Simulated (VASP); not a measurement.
# Ba2CaMoO6 (Fm-3m) in VASP: a series of runs, part 2 of 2

VASP 6.6.1.

## 4. Single point, BLYP+D3(BJ)

This run uses another cell than the first one, of 14.87 Å³/atom.

The input, INCAR:

```
  AGGAC = 1.0
  AGGAX = 1.0
  ALDAC = 0.0
  ALDAX = 1.0
  ALGO = Normal
  EDIFF = 1E-6
  ENCUT = 600
  GGA = B5
  GGA_COMPAT = F
  ISIF = 2
  ISMEAR = 0
  IVDW = 12
  LASPH = T
  LCHARG = F
  LREAL = F
  LWAVE = F
  NBANDS = 51
  NELM = 120
  PREC = Accurate
  SIGMA = 0.01
  VDW_A1 = 0.4298
  VDW_A2 = 4.2359
  VDW_S6 = 1.0
  VDW_S8 = 2.6996
```

The input, KPOINTS:

```
k-points
0
Gamma
  4 4 4
```

The input, POSCAR:

```
Ba2CaMoO6
1.0
    0.0000000000      4.2049955321      4.2049955321
    4.2049955321      0.0000000000      4.2049955321
    4.2049955321      4.2049955321      0.0000000000
Ba Ca Mo O
2 1 1 6
Direct
    0.2500000000      0.2500000000      0.2500000000
    0.7500000000      0.7500000000      0.7500000000
    0.0000000000      0.0000000000      0.0000000000
    0.5000000000      0.5000000000      0.5000000000
    0.7300264607      0.2699735393      0.2699735393
    0.2699735393      0.7300264607      0.2699735393
    0.2699735393      0.7300264607      0.7300264607
    0.7300264607      0.2699735393      0.7300264607
    0.2699735393      0.2699735393      0.7300264607
    0.7300264607      0.7300264607      0.2699735393
```

Potentials or basis: VASP PAW PBE potentials, release 64 (Ba_sv, Ca_sv, Mo_sv, O).

Run with:

```sh
$ cat potpaw_PBE.64/Ba_sv/POTCAR potpaw_PBE.64/Ca_sv/POTCAR potpaw_PBE.64/Mo_sv/POTCAR potpaw_PBE.64/O/POTCAR > POTCAR
$ mpirun -np 1 vasp_std > vasp.out
```

OUTCAR:

```text
EDIFF = 1E-6
   ENCUT = 600
   GGA = B5
   ISIF = 2
   ISMEAR = 0
   IVDW = 12
   LASPH = T
   LREAL = F
   NELM = 120
   PREC = Accurate
 IVDW          = 12

 ion  position               nearest neighbor table
   1  0.250  0.250  0.250-   5 2.98   6 2.98   9 2.98   7 2.98   8 2.98   9 2.98   6 2.98   7 2.98
                            10 2.98   5 2.98   8 2.98  10 2.98   4 3.64   3 3.64   3 3.64   4 3.64
   2  0.750  0.750  0.750-   6 2.98   7 2.98   9 2.98   5 2.98   8 2.98   9 2.98   5 2.98   6 2.98
                            10 2.98   7 2.98   8 2.98  10 2.98   3 3.64   4 3.64   4 3.64   4 3.64
   3  0.000  0.000  0.000-   5 2.27   6 2.27   7 2.27   8 2.27   9 2.27  10 2.27   2 3.64   2 3.64
                             1 3.64   2 3.64   2 3.64   1 3.64   1 3.64   1 3.64
   4  0.500  0.500  0.500-   5 1.93   6 1.93   7 1.93   8 1.93   9 1.93  10 1.93   1 3.64   1 3.64
                             1 3.64   2 3.64   1 3.64   2 3.64   2 3.64   2 3.64
   5  0.730  0.270  0.270-   4 1.93   3 2.27   1 2.98   1 2.98   2 2.98   2 2.98
   6  0.270  0.730  0.270-   4 1.93   3 2.27   1 2.98   1 2.98   2 2.98   2 2.98
   7  0.270  0.730  0.730-   4 1.93   3 2.27   2 2.98   1 2.98   1 2.98   2 2.98
   8  0.730  0.270  0.730-   4 1.93   3 2.27   2 2.98   1 2.98   1 2.98   2 2.98
   9  0.270  0.270  0.730-   4 1.93   3 2.27   1 2.98   1 2.98   2 2.98   2 2.98
  10  0.730  0.730  0.270-   4 1.93   3 2.27   2 2.98   1 2.98   1 2.98   2 2.98

  LATTYP: Found a face centered cubic cell.
 ALAT       =     8.4099910642

  Lattice vectors:

 A1 = (   0.0000000000,   4.2049955321,   4.2049955321)
 A2 = (   4.2049955321,   0.0000000000,   4.2049955321)
 A3 = (   4.2049955321,   4.2049955321,   0.0000000000)

Analysis of symmetry for initial positions (statically):
=====================================================================
 Subroutine PRICEL returns:
 Original cell was already a primitive cell.

 Routine SETGRP: Setting up the symmetry group for a
 face centered cubic supercell.

 Subroutine GETGRP returns: Found 48 space group operations
 (whereof 48 operations were pure point group operations)
 out of a pool of 48 trial point group operations.

The static configuration has the point symmetry O_h .

Analysis of symmetry for dynamics (positions and initial velocities):
=====================================================================
 Subroutine PRICEL returns:
 Original cell was already a primitive cell.

 Routine SETGRP: Setting up the symmetry group for a
 face centered cubic supercell.

 Subroutine GETGRP returns: Found 48 space group operations
 (whereof 48 operations were pure point group operations)
 out of a pool of 48 trial point group operations.

The dynamic configuration has the point symmetry O_h .

 Subroutine INISYM returns: Found 48 space group operations
 (whereof 48 operations are pure point group operations),
 and found     1 'primitive' translations

----------------------------------------------------------------------------------------

                                     Primitive cell

  volume of cell :     148.7054

  direct lattice vectors                    reciprocal lattice vectors
     0.000000000  4.204995532  4.204995532    -0.118906191  0.118906191  0.118906191
     4.204995532  0.000000000  4.204995532     0.118906191 -0.118906191  0.118906191
     4.204995532  4.204995532  0.000000000     0.118906191  0.118906191 -0.118906191

  length of vectors
[... 66 lines left out ...]
   dimension x,y,z NGX =    48 NGY =   48 NGZ =   48
   dimension x,y,z NGXF=    96 NGYF=   96 NGZF=   96
   ions per type =               2   1   1   6
   NGX,Y,Z   is equivalent  to a cutoff of  13.42, 13.42, 13.42 a.u.
   NGXF,Y,Z  is equivalent  to a cutoff of  26.84, 26.84, 26.84 a.u.
 SYSTEM =  unknown system
   PREC   = accura    normal or accurate (medium, high low for compatibility)
   ISTART =      0    job   : 0-new  1-cont  2-samecut
   ICHARG =      2    charge: 1-file 2-atom 10-const
   ISPIN  =      1    spin polarized calculation?
   LNONCOLLINEAR =      F non collinear calculations
   LSORBIT =      F    spin-orbit coupling
   LASPH  =      T    aspherical Exc in radial PAW
   ENCUT  =  600.0 eV  44.10 Ry    6.64 a.u.  11.88 11.88 11.88*2*pi/ulx,y,z
   NELM   =    120;   NELMIN=  2; NELMDL= -5     # of ELM steps
   EDIFF  = 0.1E-05   stopping-criterion for ELM
   LREAL  =      F    real-space projection
   EDIFFG = 0.1E-04   stopping-criterion for IOM
   NSW    =      0    number of steps for IOM
   IBRION =     -1    ionic relax: 0-MD 1-quasi-New 2-CG
   NFREE  =      0    steps in history (QN), initial steepest desc. (CG)
   ISIF   =      2    stress and relaxation
   ISYM   =      2    0-nonsym 1-usesym 2-fastsym
   POTIM  = 0.5000    time-step for ionic-motion
   TEBEG  =    0.0;   TEEND  =   0.0 temperature during run
   PSTRESS=    0.0 pullay stress
   NELECT =      80.0000    total number of electrons
   NUPDOWN=      -1.0000    fix difference up-down
   EMIN   =  10.00;   EMAX   =-10.00  energy-range for DOS
   EFERMI =   0.00;   METHOD = LEGACY
   ISMEAR =     0;   SIGMA  =   0.01  broadening in eV -4-tet -1-fermi 0-gaus
   EFERMI_NEDOS =   21; number of points for ismear=-14 and -15
   IALGO  =     38    algorithm
   IMIX   =      4    mixing-type and parameters
     AMIX     =   0.40;   BMIX     =  1.00
     AMIX_MAG =   1.60;   BMIX_MAG =  1.00
  volume/ion in A,a.u.               =      14.87       100.35
  Fermi-wavevector in a.u.,A,eV,Ry     =   1.331464  2.516101 24.120344  1.772795
  Thomas-Fermi vector in A             =   2.460473
   LORBIT       =      0    0 simple, 1 ext, 2 COOP (PROOUT), +10 PAW based schemes
   GGA     = B5    functional components
   LHFCALC =     F    Hartree Fock is set to
   AEXX    =    0.0000 exact exchange contribution
   IVDW    =    12    specifies the selected vdW correction
   LEPSILON=     F    determine dielectric tensor
   LRPA    =     F    only Hartree local field effects (RPA)
 non-spin polarized calculation
 Gauss-broadening in eV      SIGMA  =   0.01
  energy-cutoff  :      600.00
  volume of cell :      148.71
 maximum number of plane-waves:      4992
   NGX = 23   NGY = 23   NGZ = 23

 number of electron      80.0000022 magnetization

 Free energy of the ion-electron system (eV)
  ---------------------------------------------------
  ext. energy  EPLUGINS =         0.00000000
  ---------------------------------------------------
  free energy    TOTEN  =       -69.80291136 eV

  energy without entropy =      -69.80291136  energy(sigma->0) =      -69.80291136

 E-fermi :   3.2518     XC(G=0): -10.0638

 val. band max:        3.1780788827   @ k =   0.0000   0.0000   0.0000
 cond. band min:       5.2955084543   @ k =   0.5000   0.5000   0.0000
 fundamental gap:      2.1174295715
 Fermi energy:         3.2518473778

 k-point     1 :       0.0000    0.0000    0.0000
  band No.  band energies     occupation
      1     -58.2910      2.00000
      2     -33.8401      2.00000
      3     -32.4849      2.00000
      4     -32.4849      2.00000
      5     -32.4849      2.00000
      6     -22.3502      2.00000
[... 421 lines left out ...]
     50      10.5982      0.00000
     51      10.8194      0.00000

------------------------ aborting loop because EDIFF is reached ----------------------------------------

 Edisp (eV)   -5.31338

 E8    (eV) :    -3.9920

  FORCE on cell =-STRESS in cart. coord.  units (eV):
  Direction    XX          YY          ZZ          XY          YZ          ZX
  --------------------------------------------------------------------------------------
  -------------------------------------------------------------------------------------
  Total       1.18631     1.18631     1.18631    -0.00000     0.00000    -0.00000
  in kB      12.78148    12.78148    12.78148    -0.00000     0.00000    -0.00000
  external pressure =       12.78 kB  Pullay stress =        0.00 kB

 VOLUME and BASIS-vectors are now :
 -----------------------------------------------------------------------------
  energy-cutoff  :      600.00
  volume of cell :      148.71
      direct lattice vectors                 reciprocal lattice vectors
     0.000000000  4.204995532  4.204995532    -0.118906191  0.118906191  0.118906191
     4.204995532  0.000000000  4.204995532     0.118906191 -0.118906191  0.118906191
     4.204995532  4.204995532  0.000000000     0.118906191  0.118906191 -0.118906191

 POSITION                                       TOTAL-FORCE (eV/Angst)
 -----------------------------------------------------------------------------------
      2.10250      2.10250      2.10250         0.000000     -0.000000     -0.000000
      6.30749      6.30749      6.30749         0.000000     -0.000000     -0.000000
      0.00000      0.00000      0.00000         0.000000     -0.000000     -0.000000
      4.20500      4.20500      4.20500         0.000000     -0.000000     -0.000000
      2.27048      4.20500      4.20500        -0.055556     -0.000000     -0.000000
      4.20500      2.27048      4.20500         0.000000     -0.055556     -0.000000
      6.13952      4.20500      4.20500         0.055556     -0.000000     -0.000000
      4.20500      6.13952      4.20500         0.000000      0.055556     -0.000000
      4.20500      4.20500      2.27048         0.000000     -0.000000     -0.055556
      4.20500      4.20500      6.13952         0.000000     -0.000000      0.055556
 -----------------------------------------------------------------------------------
    total drift:                                0.000000      0.000000     -0.000000

  FREE ENERGIE OF THE ION-ELECTRON SYSTEM (eV)
  ---------------------------------------------------
  free  energy   TOTEN  =       -75.1162883916 eV

  energy  without entropy=      -75.1162883916  energy(sigma->0) =      -75.11628839
```

Run time: 2.4 min. Hardware: 1 thread of Intel Xeon Platinum 8259CL at 2.50GHz (Skylake/Cascade Lake), shared host; peak memory 0.35 GiB.

What came out:

| Item | Value |
| --- | --- |
| Free energy | -75.1163 eV |
| Pressure | 1.3 GPa |
| Largest force | 0.056 eV/Å |
| Band gap on the k mesh | 2.12 eV (least direct gap 2.19 eV) |
| Dispersion energy per atom | -0.531 eV |

Forces on the atoms (eV/Å):
```
Ba   0.000  0.000  0.000
Ba   0.000  0.000  0.000
Ca   0.000  0.000  0.000
Mo   0.000  0.000  0.000
O   -0.056  0.000  0.000
O    0.000 -0.056  0.000
O    0.056  0.000  0.000
O    0.000  0.056  0.000
O    0.000  0.000 -0.056
O    0.000  0.000  0.056
```

Caveat: the PAW data sets were made with another functional, which shifts forces and pressure a little; spin-orbit coupling is left out, which moves the levels of the heavy elements. A k mesh can miss the band edges.

## 5. Relaxation of cell and atoms, PBEsol

This run uses another cell than the first one, of 14.71 Å³/atom.

The input, INCAR:

```
SYSTEM = Ba2CaMoO6
PREC = Accurate
ENCUT = 600
EDIFF = 1E-7
ISMEAR = 0
SIGMA = 0.01
LREAL = .False.
LASPH = .True.
NELM = 120
ALGO = Normal
ISIF = 3
LWAVE = .False.
LCHARG = .False.
GGA = PS
IBRION = 2
NSW = 80
EDIFFG = -0.01
GGA_COMPAT = .False.
NELMIN = 4
```

The input, KPOINTS:

```
Automatic mesh
0
Gamma
  4 4 4
  0 0 0
```

The input, POSCAR:

```
Ba2CaMoO6
1.0
    0.0000000000      4.1900565000      4.1900565000
    4.1900565000      0.0000000000      4.1900565000
    4.1900565000      4.1900565000      0.0000000000
Ba Ca Mo O
2 1 1 6
Direct
    0.2500000000      0.2500000000      0.2500000000
    0.7500000000      0.7500000000      0.7500000000
    0.0000000000      0.0000000000      0.0000000000
    0.5000000000      0.5000000000      0.5000000000
    0.7281400000      0.2718600000      0.2718600000
    0.2718600000      0.7281400000      0.2718600000
    0.2718600000      0.7281400000      0.7281400000
    0.7281400000      0.2718600000      0.7281400000
    0.2718600000      0.2718600000      0.7281400000
    0.7281400000      0.7281400000      0.2718600000
```

Run with:

```sh
$ cat potpaw_PBE.64/Ba_sv/POTCAR potpaw_PBE.64/Ca_sv/POTCAR potpaw_PBE.64/Mo_sv/POTCAR potpaw_PBE.64/O/POTCAR > POTCAR
$ mpirun -np 1 vasp_std > vasp.out
```

Run time: 6.4 min. Hardware: 1 thread of Intel Xeon Platinum 8259CL at 2.50GHz (Skylake/Cascade Lake), shared host; peak memory 0.38 GiB.

It converged, with:

* Free energy: -77.0056 eV
* Relaxed volume: 14.61 Å³/atom
* Relaxed cell: a = 5.912 Å, b = 5.912 Å, c = 5.912 Å, α = 60.00°, β = 60.00°, γ = 60.00°
* Space group after relaxing (to 0.1 Å): Fm-3m (No. 225)
* Energy gained by relaxing: 1.2 meV/atom
* Ionic steps: 5
* Pressure after relaxing: 0.0 GPa
* Band gap on the k mesh: 2.10 eV (least direct gap 2.18 eV)

The path:
```
step  energy change (eV)  largest force (eV/Å)  pressure (GPa)  volume (Å³)
   1              0.0000                0.3413           -0.09       147.13
   2             -0.0045                0.2602           -1.22       146.96
   3             -0.0097                0.0077           -0.76       147.03
   4             -0.0111                0.0008            0.41       145.65
   5             -0.0118                0.0020           -0.01       146.13
```

Final structure:
```
Ba Ca Mo O
1.0
     0.00000    4.18059    4.18059
     4.18059    0.00000    4.18059
     4.18059    4.18059    0.00000
Ba Ca Mo O
2 1 1 6
Direct
  0.25000 0.25000 0.25000
  0.75000 0.75000 0.75000
  0.00000 0.00000 0.00000
  0.50000 0.50000 0.50000
  0.72948 0.27052 0.27052
  0.27052 0.72948 0.27052
  0.27052 0.72948 0.72948
  0.72948 0.27052 0.72948
  0.27052 0.27052 0.72948
  0.72948 0.72948 0.27052
```

Levels at points of the mesh, in eV from the valence-band top:
| k point | band 38 | band 39 | band 40 | band 41 | band 42 | band 43 |
| --- | --- | --- | --- | --- | --- | --- |
| (0.00, 0.00, 0.00) | 0.00 | 0.00 | 0.00 | 2.47 | 2.47 | 2.47 |
| (0.50, 0.00, 0.00) | -0.50 | -0.50 | -0.31 | 2.80 | 2.90 | 2.90 |
| (0.50, 0.50, 0.00) | -0.54 | -0.54 | -0.08 | 2.10 | 3.28 | 3.28 |

Caveat: the PAW data sets were made with another functional, which shifts forces and pressure a little; spin-orbit coupling is left out, which moves the levels of the heavy elements. A k mesh can miss the band edges.

## 6. Overview

| task | level | potentials or basis | cell | gap on the mesh (eV) | pressure (GPa) | largest force (eV/Å) |
| --- | --- | --- | --- | --- | --- | --- |
| single point | LDA | VASP PAW LDA potentials, release 64 (Ba_sv, Ca_sv, Mo_sv, O) | a = 5.835 Å, angles 60.0°, 10 atoms, atomic positions A | 2.14 | 1.6 | 0.04 |
| single point | PBEsol | VASP PAW PBE potentials, release 64 (Ba_sv, Ca_sv, Mo_sv, O) | a = 5.894 Å, angles 60.0°, 10 atoms, atomic positions B | 2.11 | 1.2 | 0.01 |
| single point | BLYP+D3(BJ) | VASP PAW PBE potentials, release 64 (Ba_sv, Ca_sv, Mo_sv, O) | a = 5.947 Å, angles 60.0°, 10 atoms, atomic positions C | 2.12 | 1.3 | 0.06 |
| relaxation of cell and atoms | PBEsol | VASP PAW PBE potentials, release 64 (Ba_sv, Ca_sv, Mo_sv, O) | relaxed from a = 5.926 Å, angles 60.0°, 10 atoms, atomic positions D | 2.10 | 0.0 | - |

Alike in all rows: no spin polarisation; k mesh 4 × 4 × 4; cutoff (eV) 600; smearing gaussian 0.01 eV.

Caveats: spin-orbit coupling is left out, which moves the levels of the heavy elements; the PAW data sets were made with another functional, which shifts forces and pressure a little (at least some runs).

Absolute energies hang on the potentials; compare differences alone.
